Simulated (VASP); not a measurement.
# A slab model of a few sheets of PtSe2

Wanted: how a few sheets of PtSe2 relaxes, and what it costs to take an electron out.

Program: VASP 6.6.1. Level of theory: PBE with D3(BJ); plane waves and PAW (Se, Pt). Results are calculated unless marked as measured.

This is a report of a sequence of runs, with most program output left out.

## Step 1: The structure

The cell holds 6 atoms: 4 Se and 2 Pt. Its edges and angles: a = 3.724 Å, b = 3.724 Å, c = 22.593 Å, α = 90.0°, β = 90.0°, γ = 120.0°. It derives from PtSe2 (Sudovikovite). a few sheets cut from a layered arrangement of the crystal. Vacuum lies along c.

As a file:

```cif
data_structure
_symmetry_space_group_name_H-M 'P 1'
_symmetry_Int_Tables_number 1
_cell_length_a 3.7240
_cell_length_b 3.7240
_cell_length_c 22.5930
_cell_angle_alpha 90.000
_cell_angle_beta 90.000
_cell_angle_gamma 120.000
_cell_volume 271.35
loop_
_atom_site_label
_atom_site_type_symbol
_atom_site_fract_x
_atom_site_fract_y
_atom_site_fract_z
_atom_site_occupancy
Se1 Se 0.33333 0.66667 0.66804 1
Se2 Se 0.66667 0.33333 0.55601 1
Se3 Se 0.33333 0.66667 0.44399 1
Se4 Se 0.66667 0.33333 0.33196 1
Pt5 Pt 0.00000 0.00000 0.61203 1
Pt6 Pt 0.00000 0.00000 0.38797 1
```

## Step 2: Surface relaxation

All atoms relax at the fixed cell.

INCAR

```
SYSTEM = PtSe2
PREC = Normal
ENCUT = 300
EDIFF = 1E-05
NELM = 120
ISMEAR = 0
SIGMA = 0.05
LREAL = .FALSE.
ALGO = Fast
GGA = PE
IVDW = 12
NBANDS = 28
LASPH = .TRUE.
LORBIT = 11
LWAVE = .FALSE.
LCHARG = .FALSE.
KPAR = 2
IBRION = 2
NSW = 40
ISIF = 2
EDIFFG = -0.03
POTIM = 0.4
MAXMIX = 40
IDIPOL = 3
LDIPOL = .TRUE.
DIPOL = 0.5 0.5 0.5
```

POSCAR

```
PtSe2
1.0
    3.7240000000      0.0000000000      0.0000000000
   -1.8620000000      3.2250786040      0.0000000000
    0.0000000000      0.0000000000     22.5930000000
Se Pt
4 2
Direct
    0.3333333330      0.6666666670      0.6680387730
    0.6666666670      0.3333333330      0.5560129240
    0.3333333330      0.6666666670      0.4439870760
    0.6666666670      0.3333333330      0.3319612270
    0.0000000000      0.0000000000      0.6120258490
    0.0000000000      0.0000000000      0.3879741510
```

KPOINTS

```
Automatic mesh
0
Gamma
9 9 1
0 0 0
```

The projector-augmented-wave data sets are Se and Pt (PBE family, release 64).

The run is started by

```
$ mpirun -np 2 vasp_std
```

It took 50 s on 2 MPI ranks of Intel Xeon 6975P-C (Granite Rapids), shared host; peak memory 0.38 GiB; 97 s of CPU time.

The gap is read on the k-mesh alone, so it is an upper bound where the band edges lie off the mesh. The run keeps the 12 symmetry operations of its start, so it cannot find a distortion of lower symmetry.

Step by step:

| step | energy less that of the first step (eV) | largest force (eV/Å) |
| --- | --- | --- |
| 1 | 0.0000 | 0.6648 |
| 2 | -0.0404 | 0.3003 |
| 3 | -0.0498 | 0.2475 |
| 4 | -0.0519 | 0.1627 |
| 5 | -0.0545 | 0.0143 |

The atoms that moved most (Å):

| atom | dx | dy | dz | length |
| --- | --- | --- | --- | --- |
| Se4 | 0.000 | 0.000 | -0.049 | 0.049 |
| Se1 | 0.000 | 0.000 | 0.049 | 0.049 |
| Se2 | 0.000 | 0.000 | -0.044 | 0.044 |
| Se3 | 0.000 | 0.000 | 0.044 | 0.044 |
| Pt6 | 0.000 | 0.000 | 0.013 | 0.013 |
| Pt5 | 0.000 | 0.000 | -0.013 | 0.013 |

The relaxed structure:

```xyz
6
Lattice="3.7240 0.0000 0.0000 -1.8620 3.2251 0.0000 0.0000 0.0000 22.5930" Properties=species:S:1:pos:R:3
Se    0.0000    2.1501   15.1419
Se    1.8620    1.0750   12.5177
Se    0.0000    2.1501   10.0753
Se    1.8620    1.0750    7.4511
Pt    0.0000    0.0000   13.8146
Pt    0.0000    0.0000    8.7784
```

Numbers from this step:

```
electronic cycles              : 67
electrons                      : 44
free energy (TOTEN)            : -30.81 eV
Fermi energy                   : 0.3545 eV
metallic                       : no
dipole moment                  : 0, 0, 0 e·Å
gap on the k-mesh              : 0.373 eV
least direct gap on the k-mesh : 0.8184 eV
```

The run ended after 5 ionic steps, 0.054 eV below its first step, once the forces on the free atoms met EDIFFG = -0.03.

## Step 3: Potential and states of the slab

A static run writes the electrostatic potential without exchange and correlation (LVHAR), which is flat in the vacuum and gives the level to count from. The dipole correction cancels the field that unlike faces would set up across the vacuum.

INCAR

```
SYSTEM = PtSe2
PREC = Normal
ENCUT = 300
EDIFF = 1E-06
NELM = 120
ISMEAR = 0
SIGMA = 0.05
LREAL = .FALSE.
ALGO = Fast
GGA = PE
IVDW = 12
NBANDS = 38
LASPH = .TRUE.
LORBIT = 11
LWAVE = .TRUE.
LCHARG = .TRUE.
IDIPOL = 3
LDIPOL = .TRUE.
DIPOL = 0.5 0.5 0.5
LVHAR = .TRUE.
LVACPOTAV = .TRUE.
LELF = .TRUE.
NEDOS = 1500
```

POSCAR

```
PtSe2
1.0
    3.7240000000      0.0000000000      0.0000000000
   -1.8620000000      3.2250786040      0.0000000000
    0.0000000000      0.0000000000     22.5930000000
Se Pt
4 2
Direct
    0.3333333330      0.6666666670      0.6702011860
    0.6666666670      0.3333333330      0.5540541509
    0.3333333330      0.6666666670      0.4459458491
    0.6666666670      0.3333333330      0.3297988140
    0.0000000000      0.0000000000      0.6114569821
    0.0000000000      0.0000000000      0.3885430179
```

KPOINTS is that of step 2.

KPOINTS_OPT

```
Line mode
14
Line-mode
Reciprocal
  0.00000000   0.00000000   0.00000000 GAMMA
  0.50000000   0.00000000   0.00000000 M

  0.50000000   0.00000000   0.00000000 M
  0.33333333   0.33333333   0.00000000 K

  0.33333333   0.33333333   0.00000000 K
  0.00000000   0.00000000   0.00000000 GAMMA
```

The run is started by

```
$ mpirun -np 2 vasp_std
```

It took 45 s on 2 MPI ranks; peak memory 0.37 GiB; 87 s of CPU time.

Numbers from this step:

```
electronic cycles                                 : 21
Fermi energy                                      : 0.354 eV
least gap on mesh and path                        : 0.2694 eV
least direct gap on mesh and path                 : 0.8184 eV
vacuum levels                                     : 4.994, 4.994 eV
ionisation potentials of the upper and lower face : 4.827, 4.827 eV
electron affinities of the upper and lower face   : 4.557, 4.557 eV
```

The electronic bands at the labelled points (eV, zero at the valence-band top; v1 is the highest filled band, c1 the lowest empty one):

| point | v4 | v3 | v2 | v1 | c1 | c2 | c3 | c4 |
| --- | --- | --- | --- | --- | --- | --- | --- | --- |
| Γ | -1.13 | -0.86 | -0.86 | -0.28 | 1.77 | 1.77 | 2.23 | 2.23 |
| 0.54 of the way | -1.60 | -1.46 | -1.25 | -0.75 | 0.27 | 1.29 | 1.38 | 1.93 |
| M | -2.85 | -2.71 | -2.57 | -1.70 | 1.15 | 1.39 | 1.71 | 2.13 |
| 0.54 of the way | -2.45 | -2.18 | -1.87 | -1.51 | 0.81 | 0.88 | 1.26 | 1.86 |
| K | -2.14 | -2.14 | -1.71 | -1.71 | 0.48 | 0.48 | 1.56 | 1.56 |
| 0.54 of the way | -1.41 | -1.30 | -1.29 | -0.59 | 0.55 | 0.99 | 0.99 | 1.74 |
| Γ | -1.13 | -0.86 | -0.86 | -0.28 | 1.77 | 1.77 | 2.23 | 2.23 |

Of the projections kept (Se, Pt), the largest for each band there; the rest of the weight can lie on other orbitals:

| point | v4 | v3 | v2 | v1 | c1 | c2 | c3 | c4 |
| --- | --- | --- | --- | --- | --- | --- | --- | --- |
| Γ | Se 0.90 | Se 0.89 | Se 0.89 | Se 0.91 | Se 0.60 | Se 0.60 | Se 0.60 | Se 0.60 |
| M | Pt 0.86 | Pt 0.54 | Se 0.78 | Se 0.82 | Pt 0.55 | Se 0.56 | Se 0.52 | Se 0.60 |
| K | Pt 0.78 | Pt 0.78 | Pt 0.66 | Pt 0.66 | Pt 0.56 | Pt 0.56 | Se 0.58 | Se 0.58 |
| Γ | Se 0.90 | Se 0.89 | Se 0.89 | Se 0.91 | Se 0.60 | Se 0.60 | Se 0.60 | Se 0.60 |

The density of states has structure finer than the step of the table below, so its rows give means over 0.5 eV, whole bins alone (the curve runs from -12.0 to 8.20 eV). Peaks (eV: height): total -5.96: 12.9, -5.74: 11.2, -3.20: 15.8, 1.30: 11.8; Se s -5.30: 0.297, 0.50: 0.372, 5.80: 0.257, 6.96: 0.278; Se p -5.96: 3.11, -1.38: 3.42, 1.30: 4.49, 1.59: 3.33; Se d 6.89: 0.576, 7.25: 0.834, 7.62: 1.02, 8.12: 0.900; Pt s -6.61: 1.10, 4.64: 1.23, 5.37: 0.931, 5.51: 0.905.

Means over bins of 0.072 eV. Table of density of states by energy, zero at the valence-band top; means over each step; values in states/eV/cell:

| energy (eV) | total | Se s | Se p | Se d | Pt s | Pt p | Pt d |
| --- | --- | --- | --- | --- | --- | --- | --- |
| -8.0 | 0 | 0 | 0 | 0 | 0 | 0 | 0 |
| -7.5 | 0.00139 | 1.8e-5 | 3.7e-4 | 6.0e-6 | 2.5e-4 | 1.2e-6 | 2.5e-4 |
| -7.0 | 1.50 | 0.0218 | 0.396 | 0.00820 | 0.264 | 0.00666 | 0.273 |
| -6.5 | 4.52 | 0.0687 | 1.21 | 0.0239 | 0.523 | 0.0531 | 1.14 |
| -6.0 | 7.14 | 0.0788 | 1.71 | 0.0560 | 0.237 | 0.130 | 3.19 |
| -5.5 | 8.42 | 0.145 | 1.93 | 0.0712 | 0.263 | 0.151 | 3.99 |
| -5.0 | 4.11 | 0.0799 | 0.945 | 0.0336 | 0.175 | 0.119 | 1.67 |
| -4.5 | 7.56 | 0.155 | 1.50 | 0.0554 | 0.0924 | 0.196 | 3.90 |
| -4.0 | 5.89 | 0.0637 | 0.874 | 0.0534 | 0.0894 | 0.150 | 3.60 |
| -3.5 | 3.36 | 0.0184 | 0.392 | 0.0249 | 0.0734 | 0.0732 | 2.25 |
| -3.0 | 8.47 | 0.124 | 1.09 | 0.0621 | 0.403 | 0.187 | 5.26 |
| -2.5 | 4.57 | 0.0689 | 1.25 | 0.0240 | 0.0947 | 0.257 | 1.79 |
| -2.0 | 5.88 | 0.0609 | 1.87 | 0.0258 | 0.0314 | 0.370 | 2.07 |
| -1.5 | 5.45 | 0.0479 | 2.14 | 0.0250 | 0.0175 | 0.377 | 1.41 |
| -1.0 | 3.84 | 0.0217 | 1.82 | 0.0171 | 0.00777 | 0.273 | 0.655 |
| -0.5 | 1.02 | 0.0150 | 0.489 | 0.00666 | 0.00255 | 0.0582 | 0.163 |
| 0.0 | 0.426 | 0.00968 | 0.234 | 0.00163 | 0.00327 | 0.0200 | 0.0430 |
| 0.5 | 3.15 | 0.131 | 0.840 | 0.0513 | 0.00616 | 0.0275 | 1.17 |
| 1.0 | 3.27 | 0.0852 | 1.07 | 0.0551 | 0.0221 | 0.0256 | 1.09 |
| 1.5 | 7.38 | 0.113 | 2.86 | 0.114 | 0.0345 | 0.0700 | 2.22 |
| 2.0 | 2.20 | 0.0167 | 0.970 | 0.0236 | 0.00101 | 0.00867 | 0.673 |
| 2.5 | 0.0407 | 0 | 0.0188 | 4.3e-4 | 0 | 4.0e-5 | 0.0130 |
| 3.0 | 0 | 0 | 0 | 0 | 0 | 0 | 0 |
| 3.5 | 0.0119 | 0.00171 | 1.6e-4 | 2.2e-5 | 0.00127 | 1.6e-5 | 1.5e-4 |
| 4.0 | 0.945 | 0.0465 | 0.0871 | 0.0608 | 0.167 | 0.0220 | 0.0351 |
| 4.5 | 4.05 | 0.108 | 0.519 | 0.306 | 0.822 | 0.111 | 0.140 |
| 5.0 | 3.05 | 0.0943 | 0.292 | 0.168 | 0.324 | 0.132 | 0.0603 |
| 5.5 | 4.59 | 0.140 | 0.544 | 0.309 | 0.581 | 0.233 | 0.127 |
| 6.0 | 3.53 | 0.124 | 0.279 | 0.178 | 0.166 | 0.168 | 0.0780 |
| 6.5 | 4.55 | 0.138 | 0.313 | 0.295 | 0.0933 | 0.280 | 0.101 |
| 7.0 | 4.53 | 0.111 | 0.265 | 0.351 | 0.0487 | 0.393 | 0.0936 |
| 7.5 | 5.79 | 0.0943 | 0.280 | 0.562 | 0.0457 | 0.508 | 0.182 |

Zero at the Fermi level. Planar average of the electrostatic potential against height:

height (Å), planar average of the electrostatic potential (eV) and a bar from the least value:
```
        0        4.6 ##############################
        1        4.6 ##############################
        2        4.6 ##############################
        3        4.6 ##############################
        4        4.6 ##############################
        5        4.6 ##############################
        6        4.0 #############################
        7       -5.2 ############
        8       -9.1 #####
        9      -11.5 
       10       -8.4 ######
       11        1.3 ########################
       12       -4.6 #############
       13       -9.5 ####
       14      -11.6 
       15       -8.4 ######
       16        1.2 ########################
       17        4.4 ##############################
       18        4.6 ##############################
       19        4.6 ##############################
       20        4.6 ##############################
       21        4.6 ##############################
       22        4.6 ##############################
```

Density of states in the PAW spheres, an atom over height of the layer and energy from the Fermi level.

Ten even steps from '_' (0.00 states/eV) to '@' (2.84 states/eV), each cell a mean:
```
..::____::..
____________
____________
____________
............
..::....::..
..--....--..
..==....==..
..--....--..
..##....##..
__@@____@@__
__--____--__
..##....##..
..##....##..
..--____--..
..++....++..
::@@::::@@::
..++....++..
__--....--__
__..____..__
____________
____________
```
Columns: height of the layer (Å) from 7.5 to 15.1 (not evenly spaced); rows upwards: energy from the Fermi level (eV) from -7.9 to 0.5.

Valence density in the ca plane at fractional y = 0.000, with atoms of Pt within 0.2 Å of it. It is the smooth field of the valence electrons, not physical close to the nuclei.

Ten steps, logarithmic in the rise over the least value, from '0' (0.0 e/Å³) to '9' (3.4 e/Å³), each cell a mean:
```
00000000000000000012358999753211124689997531
00000000000000000012356887653211124578876432
00000000000000000123445666544322234556665443
00000000000000000234454444454432344544444543
00000000000000001234554434455433345544344554
00000000000000001234554444454433345544444544
00000000000000000123445555544322334555555443
00000000000000000123446777643221234567765432
00000000000000000012357898753211124678987532
00000000000000000012368999853211124689997531
```
Columns run along c (16.0 Å, from fractional 0.01 to 0.71 of the cell), rows up along a (3.7 Å). Atoms in or near the plane, at fractional coordinates: Pt at (0.61, 0.00), Pt at (0.39, 0.00).

Electrostatic potential energy in the ca plane at fractional y = 0.000, with atoms of Pt within 0.2 Å of it. With pseudopotentials it is smooth inside the atoms' cores, unlike the true potential.

Ten even steps from '0' (-56 eV) to '9' (5 eV), each cell a mean:
```
99999999999999999999982000389999999720004899
99999999999999999999986213699999999852137999
99999999999999999999998777899999999987788999
99999999999999999999889999988999998899999889
99999999999999999998889999888999988899998889
99999999999999999999889999888999988899998889
99999999999999999999999888999999999988889999
99999999999999999999997545899999999875468999
99999999999999999999984001589999999730015899
99999999999999999999972000389999999610004899
```
Columns run along c (16.0 Å, from fractional 0.01 to 0.71 of the cell; values clipped at the 3rd and 97th percentile), rows up along a (3.7 Å). Atoms in or near the plane, at fractional coordinates: Pt at (0.61, 0.00), Pt at (0.39, 0.00).

ELF in the ca plane at fractional y = 0.000, with atoms of Pt within 0.2 Å of it. It is the smooth field of the valence electrons, not physical close to the nuclei.

Ten even steps from '0' (0.00) to '9' (0.73), each cell a mean:
```
00000000000000000001343000443100013530014421
00000000000000000012344323443100023442234432
00000000000000001345664444565411246544445665
00000000000000013688886334688631478753346888
00000000000030125799986323689842589863237999
00000000000000124789986323688732488863247899
00000000000000012467775434577521267654345777
00000000000000000123444444444210134444444443
00000000000001000001343101443100013431014421
00000000000002100001353000453100013530004521
```
Columns run along c (16.0 Å, from fractional 0.01 to 0.71 of the cell), rows up along a (3.7 Å). Atoms in or near the plane, at fractional coordinates: Pt at (0.61, 0.00), Pt at (0.39, 0.00).

The map of layer states is cut here 0.5 eV above the Fermi level, so it leaves out the states above that.

The vacuum level lies 4.83 eV above the highest filled level at the upper face; both faces agree, as the slab has next to no dipole.

The program found no field-free point at its default tolerance, but its printed level agrees with the flat part of the planar average.

## Step 4: Tunnelling image, filled states within 1 eV

A partial density over this window, at constant height above the top atom, is the Tersoff-Hamann picture of a tunnelling image.

INCAR

```
SYSTEM = PtSe2
PREC = Normal
ENCUT = 300
EDIFF = 1E-05
NELM = 120
ISMEAR = 0
SIGMA = 0.05
LREAL = .FALSE.
ALGO = Fast
GGA = PE
IVDW = 12
NBANDS = 38
LASPH = .TRUE.
LWAVE = .FALSE.
LCHARG = .FALSE.
ISTART = 1
LPARD = .TRUE.
NBMOD = -2
EINT = -0.833 0.187
LSEPB = .FALSE.
LSEPK = .FALSE.
```

POSCAR is that of step 3.

KPOINTS is that of step 3.

The WAVECAR or CHGCAR of an earlier step is read.

The run is started by

```
$ mpirun -np 2 vasp_std
```

Elapsed: 1.8 s, on 2 MPI ranks; 1.9 s of CPU time.

Local density of states in the window along a and b. Constant height, 2.5 Å above the top atom.

Values in units of 1e-4 e/Å³, 12 rows by 16 columns, each cell a mean:
```
0.9 1.0 1.3 1.6 1.9 2.2 2.5 2.6 2.6 2.4 2.1 1.8 1.4 1.2 1.0 0.9
1.1 1.4 1.7 2.2 2.6 2.9 3.1 3.2 3.0 2.7 2.3 1.8 1.4 1.2 1.0 1.0
1.4 1.8 2.3 2.8 3.2 3.5 3.6 3.5 3.2 2.7 2.3 1.8 1.4 1.2 1.1 1.2
1.8 2.3 2.8 3.3 3.7 3.9 3.8 3.6 3.1 2.6 2.1 1.7 1.4 1.2 1.3 1.5
2.2 2.6 3.1 3.5 3.8 3.8 3.6 3.2 2.8 2.3 1.8 1.5 1.3 1.3 1.5 1.7
2.3 2.7 3.1 3.4 3.5 3.4 3.1 2.7 2.3 1.9 1.6 1.4 1.3 1.4 1.6 1.9
2.2 2.5 2.8 2.9 2.9 2.7 2.4 2.1 1.8 1.6 1.4 1.3 1.3 1.4 1.7 1.9
2.0 2.2 2.3 2.3 2.2 2.0 1.8 1.7 1.5 1.3 1.3 1.3 1.3 1.4 1.6 1.8
1.6 1.7 1.7 1.7 1.6 1.5 1.4 1.4 1.3 1.3 1.3 1.3 1.3 1.4 1.4 1.5
1.2 1.2 1.2 1.2 1.3 1.3 1.3 1.3 1.4 1.4 1.4 1.4 1.3 1.3 1.3 1.2
1.0 1.0 1.0 1.1 1.2 1.3 1.5 1.6 1.6 1.7 1.6 1.5 1.3 1.2 1.1 1.0
0.8 0.9 1.0 1.2 1.4 1.7 1.9 2.0 2.1 2.0 1.8 1.6 1.4 1.2 1.0 0.9
```
Columns: along a (fractional) from 0 to 0.969; rows upwards: along b (fractional) from 0 to 0.969.

(Part 1 of 2 ends here.)

[Lines on the potential files, build, host, timing and source positions are cut from VASP's logs without a mark.]

[Logs are printed without paths, hosts, clocks, repeated set-up lines and the standing remarks that a program may print on its own settings, such as how far it seeks lower states.]

[Hosts, paths, dates, database ids (printed as entryN), source tags and the programs' standing remarks are cut or masked in the printed files.]

[Runs that stopped without an error message from VASP are left out.]

[In band tables of VASP the shares of atoms and orbitals are scaled to a sum of 1 inside the atoms' spheres.]
